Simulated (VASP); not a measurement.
# TaRu (P4/mmm) in VASP: further runs

Runs on TaRu. Level: PBEsol. Tasks: single point.

All numbers are computed with VASP 6.6.1; they aren't measurements. Logs are shortened: lines on timing, memory, paths and dates and some standing lists are left out, and cuts for length are marked.

## (1) The cell of the first run

It takes space group P4/mmm (No. 123, tetragonal). Conventional cell: a = 2.991 Å, b = 2.991 Å, c = 3.320 Å, α = 90.00°, β = 90.00°, γ = 90.00°. Ta (site symmetry 4/mmm) has 8 Ru at 2.69 Å and 6 Ta at 2.99 to 3.32 Å within 3.5 Å. Within 3.5 Å of Ru (site symmetry 4/mmm) lie 8 Ta at 2.69 Å and 6 Ru at 2.99 to 3.32 Å.

## (2) Single point, PBEsol

INCAR reads:

```
ALGO = Normal
EDIFF = 1E-6
ENCUT = 520
GGA = PS
ISIF = 2
ISMEAR = -1
LASPH = T
LCHARG = F
LREAL = F
LWAVE = F
NBANDS = 20
NELM = 100
PREC = Accurate
SIGMA = 0.1
```

KPOINTS reads:

```
k-points
0
Gamma
  9 9 9
```

POSCAR reads:

```
TaRu
1.0
    2.9906763899      0.0000000000      0.0000000000
    0.0000000000      2.9906763899      0.0000000000
    0.0000000000      0.0000000000      3.3198173224
Ta Ru
1 1
Direct
    0.5000000000      0.5000000000      0.5000000000
    0.0000000000      0.0000000000      0.0000000000
```

Potentials or basis: VASP PAW PBE potentials, release 64 (Ta_pv, Ru_pv).

Started as:

```bash
$ cat potpaw_PBE.64/Ta_pv/POTCAR potpaw_PBE.64/Ru_pv/POTCAR > POTCAR
$ mpirun -np 1 vasp_std > vasp.out
```

OUTCAR:

```text
EDIFF = 1E-6
   ENCUT = 520
   GGA = PS
   ISIF = 2
   ISMEAR = -1
   LASPH = T
   LREAL = F
   NELM = 100
   PREC = Accurate

 ion  position               nearest neighbor table
   1  0.500  0.500  0.500-   2 2.69   2 2.69   2 2.69   2 2.69   2 2.69   2 2.69   2 2.69   2 2.69

   2  0.000  0.000  0.000-   1 2.69   1 2.69   1 2.69   1 2.69   1 2.69   1 2.69   1 2.69   1 2.69

  LATTYP: Found a simple tetragonal cell.
 ALAT       =     2.9906763899
 C/A-ratio  =     1.1100556829

  Lattice vectors:

 A1 = (   2.9906763899,   0.0000000000,   0.0000000000)
 A2 = (   0.0000000000,   2.9906763899,   0.0000000000)
 A3 = (   0.0000000000,   0.0000000000,   3.3198173224)

Analysis of symmetry for initial positions (statically):
=====================================================================
 Subroutine PRICEL returns:
 Original cell was already a primitive cell.

 Routine SETGRP: Setting up the symmetry group for a
 simple tetragonal supercell.

 Subroutine GETGRP returns: Found 16 space group operations
 (whereof 16 operations were pure point group operations)
 out of a pool of 16 trial point group operations.

The static configuration has the point symmetry D_4h.

Analysis of symmetry for dynamics (positions and initial velocities):
=====================================================================
 Subroutine PRICEL returns:
 Original cell was already a primitive cell.

 Routine SETGRP: Setting up the symmetry group for a
 simple tetragonal supercell.

 Subroutine GETGRP returns: Found 16 space group operations
 (whereof 16 operations were pure point group operations)
 out of a pool of 16 trial point group operations.

The dynamic configuration has the point symmetry D_4h.

 Subroutine INISYM returns: Found 16 space group operations
 (whereof 16 operations are pure point group operations),
 and found     1 'primitive' translations

----------------------------------------------------------------------------------------

                                     Primitive cell

  volume of cell :      29.6929

  direct lattice vectors                    reciprocal lattice vectors
     2.990676390  0.000000000  0.000000000     0.334372520  0.000000000  0.000000000
     0.000000000  2.990676390  0.000000000     0.000000000  0.334372520  0.000000000
     0.000000000  0.000000000  3.319817322     0.000000000  0.000000000  0.301221393

  length of vectors
     2.990676390  2.990676390  3.319817322     0.334372520  0.334372520  0.301221393

  position of ions in fractional coordinates (direct lattice)
     0.500000000  0.500000000  0.500000000
     0.000000000  0.000000000  0.000000000

  ion indices of the primitive-cell ions
   primitive index   ion index
                 1           1
                 2           2

----------------------------------------------------------------------------------------

 KPOINTS: k-points

Automatic generation of k-mesh.
 Grid dimensions read from file:
 generate k-points for:    9    9    9

 Generating k-lattice:

  Cartesian coordinates                     Fractional coordinates (reciprocal lattice)
     0.037152502  0.000000000  0.000000000     0.111111111  0.000000000  0.000000000
     0.000000000  0.037152502  0.000000000     0.000000000  0.111111111  0.000000000
     0.000000000  0.000000000  0.033469044     0.000000000  0.000000000  0.111111111

  Length of vectors
     0.037152502  0.037152502  0.033469044

  Shift w.r.t. Gamma in fractional coordinates (k-lattice)
     0.000000000  0.000000000  0.000000000

 Subroutine IBZKPT returns following result:
 ===========================================

 Found     75 irreducible k-points:

 Following reciprocal coordinates:
            Coordinates               Weight
  0.000000  0.000000  0.000000      1.000000
  0.111111  0.000000  0.000000      4.000000
  0.222222  0.000000  0.000000      4.000000
  0.333333  0.000000  0.000000      4.000000
  0.444444  0.000000  0.000000      4.000000
  0.111111  0.111111  0.000000      4.000000
[... 16 lines left out ...]
  0.333333  0.111111  0.111111     16.000000
  0.444444  0.111111  0.111111     16.000000
 [... further k-points ...]
   k-points           NKPTS =     75   k-points in BZ     NKDIM =     75   number of bands    NBANDS=     20
   number of dos      NEDOS =    301   number of ions     NIONS =      2
   total plane-waves  NPLWV =  16128
   dimension x,y,z NGX =    24 NGY =   24 NGZ =   28
   dimension x,y,z NGXF=    48 NGYF=   48 NGZF=   56
   ions per type =               1   1
   NGX,Y,Z   is equivalent  to a cutoff of  13.34, 13.34, 14.02 a.u.
   NGXF,Y,Z  is equivalent  to a cutoff of  26.68, 26.68, 28.04 a.u.
 SYSTEM =  unknown system
   PREC   = accura    normal or accurate (medium, high low for compatibility)
   ISTART =      0    job   : 0-new  1-cont  2-samecut
   ICHARG =      2    charge: 1-file 2-atom 10-const
   ISPIN  =      1    spin polarized calculation?
   LNONCOLLINEAR =      F non collinear calculations
   LSORBIT =      F    spin-orbit coupling
   LASPH  =      T    aspherical Exc in radial PAW
   ENCUT  =  520.0 eV  38.22 Ry    6.18 a.u.   5.56  5.56  6.17*2*pi/ulx,y,z
   NELM   =    100;   NELMIN=  2; NELMDL= -5     # of ELM steps
   EDIFF  = 0.1E-05   stopping-criterion for ELM
   LREAL  =      F    real-space projection
   EDIFFG = 0.1E-04   stopping-criterion for IOM
   NSW    =      0    number of steps for IOM
   IBRION =     -1    ionic relax: 0-MD 1-quasi-New 2-CG
   NFREE  =      0    steps in history (QN), initial steepest desc. (CG)
   ISIF   =      2    stress and relaxation
   ISYM   =      2    0-nonsym 1-usesym 2-fastsym
   POTIM  = 0.5000    time-step for ionic-motion
   TEBEG  =    0.0;   TEEND  =   0.0 temperature during run
   PSTRESS=    0.0 pullay stress
   NELECT =      25.0000    total number of electrons
   NUPDOWN=      -1.0000    fix difference up-down
   EMIN   =  10.00;   EMAX   =-10.00  energy-range for DOS
   EFERMI =   0.00;   METHOD = LEGACY
   ISMEAR =    -1;   SIGMA  =   0.10  broadening in eV -4-tet -1-fermi 0-gaus
   EFERMI_NEDOS =   21; number of points for ismear=-14 and -15
   IALGO  =     38    algorithm
   IMIX   =      4    mixing-type and parameters
     AMIX     =   0.40;   BMIX     =  1.00
     AMIX_MAG =   1.60;   BMIX_MAG =  1.00
  volume/ion in A,a.u.               =      14.85       100.19
  Fermi-wavevector in a.u.,A,eV,Ry     =   1.545861  2.921254 32.513662  2.389687
  Thomas-Fermi vector in A             =   2.651180
   LORBIT       =      0    0 simple, 1 ext, 2 COOP (PROOUT), +10 PAW based schemes
   GGA     = PS    functional components
   LHFCALC =     F    Hartree Fock is set to
   AEXX    =    0.0000 exact exchange contribution
   IVDW    =     0    specifies the selected vdW correction
   LEPSILON=     F    determine dielectric tensor
   LRPA    =     F    only Hartree local field effects (RPA)
 non-spin polarized calculation
  energy-cutoff  :      520.00
  volume of cell :       29.69
 maximum number of plane-waves:       820
 NGX is ok and might be reduce to    24
   NGX = 11   NGY = 11   NGZ = 13

 number of electron      24.9999994 magnetization

 Free energy of the ion-electron system (eV)
  ---------------------------------------------------
  ext. energy  EPLUGINS =         0.00000000
  ---------------------------------------------------
  free energy    TOTEN  =       -23.28439831 eV

  energy without entropy =      -23.22991516  energy(sigma->0) =      -23.25715673

 E-fermi :  10.0260     XC(G=0): -13.7529

 val. band max:       10.0226960766   @ k =   0.3333   0.0000   0.1111
 cond. band min:      10.0814082920   @ k =   0.2222   0.0000   0.0000
 fundamental gap:      0.0587122154
 Fermi energy:        10.0260466770

 k-point     1 :       0.0000    0.0000    0.0000
  band No.  band energies     occupation
      1     -33.0072      2.00000
      2     -32.9290      2.00000
      3     -32.9290      2.00000
      4     -24.6690      2.00000
      5     -24.5074      2.00000
      6     -24.5074      2.00000
[... 12 lines left out ...]
     19      19.8487      0.00000
     20      19.8487      0.00000

 k-point     2 :       0.1111    0.0000    0.0000
  band No.  band energies     occupation
      1     -33.0025      2.00000
      2     -32.9516      2.00000
      3     -32.9256      2.00000
      4     -24.6693      2.00000
      5     -24.5796      2.00000
      6     -24.5053      2.00000
[... 12 lines left out ...]
     19      18.8913      0.00000
     20      20.4555      0.00000

 k-point     3 :       0.2222    0.0000    0.0000
  band No.  band energies     occupation
      1     -33.0085      2.00000
      2     -32.9904      2.00000
      3     -32.9168      2.00000
      4     -24.7589      2.00000
      5     -24.6702      2.00000
      6     -24.4999      2.00000
[... 12 lines left out ...]
     19      20.4558      0.00000
     20      21.3370      0.00000

 k-point     4 :       0.3333    0.0000    0.0000
  band No.  band energies     occupation
      1     -33.0725      2.00000
      2     -32.9767      2.00000
      3     -32.9069      2.00000
      4     -24.9569      2.00000
      5     -24.6712      2.00000
      6     -24.4937      2.00000
[... 12 lines left out ...]
     19      20.4556      0.00000
     20      23.3792      0.00000

 k-point     5 :       0.4444    0.0000    0.0000
  band No.  band energies     occupation
      1     -33.1140      2.00000
      2     -32.9677      2.00000
      3     -32.9004      2.00000
      4     -25.0829      2.00000
      5     -24.6720      2.00000
      6     -24.4898      2.00000
[... 12 lines left out ...]
     19      20.4552      0.00000
     20      23.3767      0.00000
[... 353 lines left out ...]
      6     -24.5662      2.00000
[... 12 lines left out ...]
     19      20.4434      0.00000
     20      20.6595      0.00000

 k-point    22 :       0.2222    0.1111    0.1111
  band No.  band energies     occupation
      1     -33.0098      2.00000
      2     -32.9922      2.00000
      3     -32.9397      2.00000
      4     -24.7532      2.00000
      5     -24.6862      2.00000
      6     -24.5645      2.00000
[... 12 lines left out ...]
     19      20.4456      0.00000
     20      20.6433      0.00000

 k-point    23 :       0.3333    0.1111    0.1111
  band No.  band energies     occupation
      1     -33.0743      2.00000
      2     -32.9833      2.00000
      3     -32.9316      2.00000
      4     -24.9381      2.00000
      5     -24.6835      2.00000
      6     -24.5537      2.00000
[... 12 lines left out ...]
     19      20.4547      0.00000
     20      22.3419      0.00000

 k-point    24 :       0.4444    0.1111    0.1111
  band No.  band energies     occupation
      1     -33.1172      2.00000
      2     -32.9765      2.00000
      3     -32.9261      2.00000
      4     -25.0576      2.00000
      5     -24.6805      2.00000
      6     -24.5462      2.00000
[... 12 lines left out ...]
     19      20.4546      0.00000
     20      23.2501      0.00000

 [... further k-points ...]

------------------------ aborting loop because EDIFF is reached ----------------------------------------

  FORCE on cell =-STRESS in cart. coord.  units (eV):
  Direction    XX          YY          ZZ          XY          YZ          ZX
  --------------------------------------------------------------------------------------
  -------------------------------------------------------------------------------------
  Total        2.3314060      2.3314060      2.5674298      0.0000000      0.0000000      0.0000000
  in kB      125.7985008    125.7985008    138.5339244      0.0000000      0.0000000      0.0000000
  external PRESSURE =     130.0436420 kB  Pullay stress =       0.0000000 kB

 VOLUME and BASIS-vectors are now :
 -----------------------------------------------------------------------------
  energy-cutoff  :      520.00
  volume of cell :       29.69
      direct lattice vectors                 reciprocal lattice vectors
     2.990676390  0.000000000  0.000000000     0.334372520  0.000000000  0.000000000
     0.000000000  2.990676390  0.000000000     0.000000000  0.334372520  0.000000000
     0.000000000  0.000000000  3.319817322     0.000000000  0.000000000  0.301221393

 POSITION                                       TOTAL-FORCE (eV/Angst)
 -----------------------------------------------------------------------------------
      1.49534      1.49534      1.65991         0.000000      0.000000      0.000000
      0.00000      0.00000      0.00000         0.000000      0.000000      0.000000
 -----------------------------------------------------------------------------------
    total drift:                                0.000000      0.000000     -0.000000

  FREE ENERGIE OF THE ION-ELECTRON SYSTEM (eV)
  ---------------------------------------------------
  free  energy   TOTEN  =       -23.2843983060 eV

  energy  without entropy=      -23.2299151624  energy(sigma->0) =      -23.25715673
```

Wall time 23 s (1 thread of Intel Xeon 6975P-C, shared host); peak memory 0.18 GiB.

Results:

```yaml
Free_energy: -23.2844 eV
Pressure: 13.0 GPa
Band_gap_on_the_k_mesh: zero (an odd number of electrons rules out a gap without spin polarisation)
```

Caveat: the cell stands under pressure; the PAW data sets were made with another functional, which shifts forces and pressure a little; spin-orbit coupling is left out, which moves the levels of the heavy elements.

[end of part 1 of 2]

The gap in the log of VASP goes by the Fermi energy; the results here count the filled bands.